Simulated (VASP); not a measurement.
# ScCu2 (I4/mmm) in VASP: a series of runs

The runs below take ScCu2 through single point, with PBEsol.

All numbers are computed with VASP 6.6.1; they aren't measurements. Logs are shortened: lines on timing, memory, paths and dates and some standing lists are left out, and cuts for length are marked.

### Step 1. The cell of the first run

It takes space group I4/mmm (No. 139, tetragonal). The conventional cell has a = 3.217 Å, b = 3.217 Å, c = 8.494 Å, α = 90.00°, β = 90.00°, γ = 90.00°. Within 3.6 Å of Sc (site symmetry 4/mmm) lie 10 Cu at 2.73 to 2.74 Å and 4 Sc at 3.22 Å. Cu (site symmetry 4mm) has 9 Cu at 2.59 to 3.22 Å and 5 Sc at 2.73 to 2.74 Å within 3.4 Å.

### Step 2. Single point, PBEsol (uniaxial strain along c: +3.0 %, then relaxed in part)

Contents of INCAR:

```
ALGO = Fast
EDIFF = 1E-6
ENCUT = 520
GGA = PS
ISIF = 2
ISMEAR = 0
LASPH = T
LCHARG = T
LELF = T
LREAL = F
LVHAR = T
LWAVE = F
NBANDS = 42
NELM = 60
PREC = Accurate
SIGMA = 0.1
```

Contents of KPOINTS:

```
k-points
0
Gamma
  12 12 6
```

Contents of POSCAR:

```
ScCu2
1.0
    3.2167590386      0.0000000000      0.0000000000
    0.0000000000      3.2167590386      0.0000000000
    0.0000000000      0.0000000000      8.4935991497
Sc Cu
2 4
Direct
    0.0000000000      0.0000000000      0.0000000000
    0.5000000000      0.5000000000      0.5000000000
    0.5000000000      0.5000000000      0.1772822281
    0.0000000000      0.0000000000      0.3227177719
    0.0000000000      0.0000000000      0.6772822281
    0.5000000000      0.5000000000      0.8227177719
```

Potentials or basis: VASP PAW PBE potentials, release 64 (Sc_sv, Cu).

Started as:

```bash
$ cat potpaw_PBE.64/Sc_sv/POTCAR potpaw_PBE.64/Cu/POTCAR > POTCAR
$ mpirun -np 1 vasp_std > vasp.out
```

OUTCAR:

```text
EDIFF = 1E-6
   ENCUT = 520
   GGA = PS
   ISIF = 2
   ISMEAR = 0
   LASPH = T
   LREAL = F
   NELM = 60
   PREC = Accurate

 ion  position               nearest neighbor table
   1  0.000  0.000  0.000-   3 2.73   6 2.73   3 2.73   6 2.73   3 2.73   6 2.73   3 2.73   6 2.73
                             5 2.74   4 2.74
   2  0.500  0.500  0.500-   4 2.73   5 2.73   4 2.73   5 2.73   4 2.73   5 2.73   4 2.73   5 2.73
                             3 2.74   6 2.74
   3  0.500  0.500  0.177-   4 2.59   4 2.59   4 2.59   4 2.59   1 2.73   1 2.73   1 2.73   1 2.73
                             2 2.74
   4  0.000  0.000  0.323-   3 2.59   3 2.59   3 2.59   3 2.59   2 2.73   2 2.73   2 2.73   2 2.73
                             1 2.74
   5  0.000  0.000  0.677-   6 2.59   6 2.59   6 2.59   6 2.59   2 2.73   2 2.73   2 2.73   2 2.73
                             1 2.74
   6  0.500  0.500  0.823-   5 2.59   5 2.59   5 2.59   5 2.59   1 2.73   1 2.73   1 2.73   1 2.73
                             2 2.74

  LATTYP: Found a simple tetragonal cell.
 ALAT       =     3.2167590386
 C/A-ratio  =     2.6404213209

  Lattice vectors:

 A1 = (   3.2167590386,   0.0000000000,   0.0000000000)
 A2 = (   0.0000000000,   3.2167590386,   0.0000000000)
 A3 = (   0.0000000000,   0.0000000000,   8.4935991497)

Analysis of symmetry for initial positions (statically):
=====================================================================
 Subroutine PRICEL returns following result:

  LATTYP: Found a body centered tetragonal cell.
 ALAT       =     3.2167590386
 C/A-ratio  =     2.6404213209

  Lattice vectors:

 A1 = (  -1.6083795193,   1.6083795193,   4.2467995748)
 A2 = (   1.6083795193,  -1.6083795193,   4.2467995749)
 A3 = (   1.6083795193,   1.6083795193,  -4.2467995748)

   2 primitive cells build up your supercell.

 Routine SETGRP: Setting up the symmetry group for a
 simple tetragonal supercell.

 Subroutine GETGRP returns: Found 16 space group operations
 (whereof 16 operations were pure point group operations)
 out of a pool of 16 trial point group operations.

The static configuration has the point symmetry D_4h.

Analysis of symmetry for dynamics (positions and initial velocities):
=====================================================================
 Subroutine PRICEL returns following result:

  LATTYP: Found a body centered tetragonal cell.
 ALAT       =     3.2167590386
 C/A-ratio  =     2.6404213209

[... 113 lines left out ...]
   LSORBIT =      F    spin-orbit coupling
   LASPH  =      T    aspherical Exc in radial PAW
   ENCUT  =  520.0 eV  38.22 Ry    6.18 a.u.   5.98  5.98 15.79*2*pi/ulx,y,z
   NELM   =     60;   NELMIN=  2; NELMDL= -5     # of ELM steps
   EDIFF  = 0.1E-05   stopping-criterion for ELM
   LREAL  =      F    real-space projection
   EDIFFG = 0.1E-04   stopping-criterion for IOM
   NSW    =      0    number of steps for IOM
   IBRION =     -1    ionic relax: 0-MD 1-quasi-New 2-CG
   NFREE  =      0    steps in history (QN), initial steepest desc. (CG)
   ISIF   =      2    stress and relaxation
   ISYM   =      2    0-nonsym 1-usesym 2-fastsym
   POTIM  = 0.5000    time-step for ionic-motion
   TEBEG  =    0.0;   TEEND  =   0.0 temperature during run
   PSTRESS=    0.0 pullay stress
   NELECT =      66.0000    total number of electrons
   NUPDOWN=      -1.0000    fix difference up-down
   EMIN   =  10.00;   EMAX   =-10.00  energy-range for DOS
   EFERMI =   0.00;   METHOD = LEGACY
   ISMEAR =     0;   SIGMA  =   0.10  broadening in eV -4-tet -1-fermi 0-gaus
   EFERMI_NEDOS =   21; number of points for ismear=-14 and -15
   IALGO  =     68    algorithm
   IMIX   =      4    mixing-type and parameters
     AMIX     =   0.40;   BMIX     =  1.00
     AMIX_MAG =   1.60;   BMIX_MAG =  1.00
  volume/ion in A,a.u.               =      14.65        98.85
  Fermi-wavevector in a.u.,A,eV,Ry     =   1.488035  2.811979 30.126683  2.214249
  Thomas-Fermi vector in A             =   2.601121
   LORBIT       =      0    0 simple, 1 ext, 2 COOP (PROOUT), +10 PAW based schemes
   GGA     = PS    functional components
   LHFCALC =     F    Hartree Fock is set to
   AEXX    =    0.0000 exact exchange contribution
   IVDW    =     0    specifies the selected vdW correction
   LEPSILON=     F    determine dielectric tensor
   LRPA    =     F    only Hartree local field effects (RPA)
 non-spin polarized calculation
 RMM-DIIS sequential band-by-band and
 Gauss-broadening in eV      SIGMA  =   0.10
  energy-cutoff  :      520.00
  volume of cell :       87.89
 maximum number of plane-waves:      2402
 NGX is ok and might be reduce to    24
   NGX = 11   NGY = 11   NGZ = 31

 number of electron      66.0000032 magnetization

 Free energy of the ion-electron system (eV)
  ---------------------------------------------------
  ext. energy  EPLUGINS =         0.00000000
  ---------------------------------------------------
  free energy    TOTEN  =       -31.91354950 eV

  energy without entropy =      -31.90124001  energy(sigma->0) =      -31.90739476

 E-fermi :   6.2547     XC(G=0): -11.9695

 val. band max:        6.2416929723   @ k =   0.5000   0.1667   0.5000
 cond. band min:       6.2591622136   @ k =   0.5000   0.0000   0.3333
 fundamental gap:      0.0174692413
 Fermi energy:         6.2547246706

 k-point     1 :       0.0000    0.0000    0.0000
  band No.  band energies     occupation
      1     -42.8231      2.00000
      2     -42.8225      2.00000
      3     -21.6074      2.00000
      4     -21.5927      2.00000
      5     -21.4436      2.00000
      6     -21.4436      2.00000
[... 1069 lines left out ...]
     41       9.7448      0.00000
     42       9.7836      0.00000

 [... further k-points ...]
[... 5 lines left out ...]
  --------------------------------------------------------------------------------------
  -------------------------------------------------------------------------------------
  Total        0.2618612      0.2618612     -1.4030149      0.0000000      0.0000000     -0.0000000
  in kB        4.7736749      4.7736749    -25.5766721      0.0000000      0.0000000     -0.0000000
  external PRESSURE =      -5.3431074 kB  Pullay stress =       0.0000000 kB

 VOLUME and BASIS-vectors are now :
 -----------------------------------------------------------------------------
  energy-cutoff  :      520.00
  volume of cell :       87.89
      direct lattice vectors                 reciprocal lattice vectors
     3.216759039  0.000000000  0.000000000     0.310871902  0.000000000  0.000000000
     0.000000000  3.216759039  0.000000000     0.000000000  0.310871902  0.000000000
     0.000000000  0.000000000  8.493599150     0.000000000  0.000000000  0.117735719

 POSITION                                       TOTAL-FORCE (eV/Angst)
 -----------------------------------------------------------------------------------
      0.00000      0.00000      0.00000         0.000000      0.000000      0.000000
      1.60838      1.60838      4.24680        -0.000000      0.000000      0.000000
      1.60838      1.60838      1.50576        -0.000000      0.000000      0.003736
      0.00000      0.00000      2.74104         0.000000      0.000000     -0.003736
      0.00000      0.00000      5.75256        -0.000000     -0.000000      0.003736
      1.60838      1.60838      6.98783         0.000000     -0.000000     -0.003736
 -----------------------------------------------------------------------------------
    total drift:                                0.000000     -0.000000      0.000000

  FREE ENERGIE OF THE ION-ELECTRON SYSTEM (eV)
  ---------------------------------------------------
  free  energy   TOTEN  =       -31.9135495035 eV

  energy  without entropy=      -31.9012400069  energy(sigma->0) =      -31.90739476
```

OSZICAR:

```text
N       E                     dE             d eps       ncg     rms          rms(c)
DAV:   1     0.753349981312E+03    0.75335E+03   -0.28471E+04  9416   0.233E+03
DAV:   2     0.503183543525E+02   -0.70303E+03   -0.68743E+03 10000   0.600E+02
[... 10 lines left out ...]
RMM:  13    -0.319137250366E+02   -0.40829E-03   -0.54827E-03 12472   0.518E-01    0.163E-01
RMM:  14    -0.319134987456E+02    0.22629E-03   -0.17551E-03 12099   0.376E-01    0.465E-02
RMM:  15    -0.319135427483E+02   -0.44003E-04   -0.70153E-04 13777   0.116E-01    0.901E-03
RMM:  16    -0.319135518654E+02   -0.91171E-05   -0.98112E-05 13068   0.497E-02    0.102E-02
RMM:  17    -0.319135513962E+02    0.46926E-06   -0.50594E-05 11127   0.793E-02    0.133E-02
RMM:  18    -0.319135493419E+02    0.20543E-05   -0.14903E-05 10429   0.453E-02    0.342E-03
RMM:  19    -0.319135495035E+02   -0.16162E-06   -0.39497E-06  8436   0.122E-02
   1 F= -.31913550E+02 E0= -.31907395E+02  d E =-.123095E-01
```

Wall time 2.9 min (1 thread of Intel Xeon 6975P-C (Granite Rapids), shared host); peak memory 0.42 GiB.

Results:

```yaml
Free_energy: -31.9135 eV
Pressure: -0.5 GPa
Largest_force: 0.004 eV/Å
Band_gap_on_the_k_mesh: zero (bands 33 and 34 overlap by 1.93 eV)
```

Forces in eV/Å, atoms in the order of the input:
```
Sc   0.000  0.000  0.000
Sc   0.000  0.000  0.000
Cu   0.000  0.000  0.004
Cu   0.000  0.000 -0.004
Cu   0.000  0.000  0.004
Cu   0.000  0.000 -0.004
```

Stress tensor (GPa, compression positive):
```
 0.48  0.00  0.00
 0.00  0.48  0.00
 0.00  0.00 -2.56
```

Caveat: the cell differs from its parent crystal (uniaxial strain along c: +3.0 %, then relaxed in part); the PAW data sets were made with another functional, which shifts forces and pressure a little.

### Step 3. Single point, PBEsol (uniaxial strain along c: -1.5 %)

Contents of INCAR:

```
PREC = Accurate ; ENCUT = 820
EDIFF = 1E-6 ; ISMEAR = 0
SIGMA = 0.1 ; LREAL = F
LASPH = T ; NELM = 120
ALGO = Normal ; ISIF = 2
LWAVE = F ; LCHARG = F
GGA = PS ; NBANDS = 58
GGA_COMPAT = F
```

Contents of KPOINTS:

```
Automatic mesh
0
Gamma
  12 12 6
```

Contents of POSCAR:

```
ScCu2
1.0
    3.2622777817      0.0000000000      0.0000000000
    0.0000000000      3.2622777817      0.0000000000
    0.0000000000      0.0000000000      8.1225195752
Sc Cu
2 4
Direct
    0.0000000000      0.0000000000      0.0000000000
    0.5000000000      0.5000000000      0.5000000000
    0.5000000000      0.5000000000      0.1741379425
    0.0000000000      0.0000000000      0.3258620575
    0.0000000000      0.0000000000      0.6741379425
    0.5000000000      0.5000000000      0.8258620575
```

Potentials or basis: VASP PAW PBE potentials, release 64 (Sc_sv, Cu_sv_GW).

Started as:

```bash
$ cat potpaw_PBE.64/Sc_sv/POTCAR potpaw_PBE.64/Cu_sv_GW/POTCAR > POTCAR
$ mpirun -np 1 vasp_std > vasp.out
```

Wall time 14 min (1 thread of Intel Xeon 6975P-C (Granite Rapids), shared host); peak memory 0.96 GiB.

It converged, with:

```yaml
Free_energy: -32.2636 eV
Pressure: 0.7 GPa
Largest_force: 0.062 eV/Å
Band_gap_on_the_k_mesh: zero (bands 49 and 50 overlap by 2.10 eV)
```

Forces on the atoms (eV/Å):
```
Sc   0.000  0.000  0.000
Sc   0.000  0.000  0.000
Cu   0.000  0.000 -0.062
Cu   0.000  0.000  0.062
Cu   0.000  0.000 -0.062
Cu   0.000  0.000  0.062
```

Stress tensor (GPa, compression positive):
```
-0.01  0.00  0.00
 0.00 -0.01  0.00
 0.00  0.00  2.23
```

Levels at points of the mesh, in eV from the Fermi level:
```csv
k point,band 45,band 46,band 47,band 48,band 49,band 50,band 51,band 52,band 53,band 54
"(0.00, 0.00, 0.00)",-2.50,-2.37,-2.32,-0.92,0.83,0.89,1.75,1.75,2.65,2.82
"(0.50, 0.00, 0.00)",-2.36,-2.36,-1.75,-1.75,-0.57,-0.57,1.15,1.15,2.00,2.00
"(0.50, 0.50, 0.00)",-1.88,-1.88,-1.47,-1.47,-0.71,-0.71,1.61,1.61,1.78,1.78
"(0.00, 0.00, 0.50)",-2.43,-2.43,-1.87,-1.87,0.86,0.86,2.21,2.21,2.21,2.21
"(0.50, 0.00, 0.50)",-2.38,-2.38,-1.84,-1.84,0.60,0.60,0.71,0.71,1.62,1.62
"(0.50, 0.50, 0.50)",-1.83,-1.83,-1.20,-1.20,-1.20,-1.20,1.27,1.27,2.87,2.87
```

Caveat: the cell differs from its parent crystal (uniaxial strain along c: -1.5 %); the PAW data sets were made with another functional, which shifts forces and pressure a little.

The gap in the log of VASP goes by the Fermi energy; the results here count the filled bands.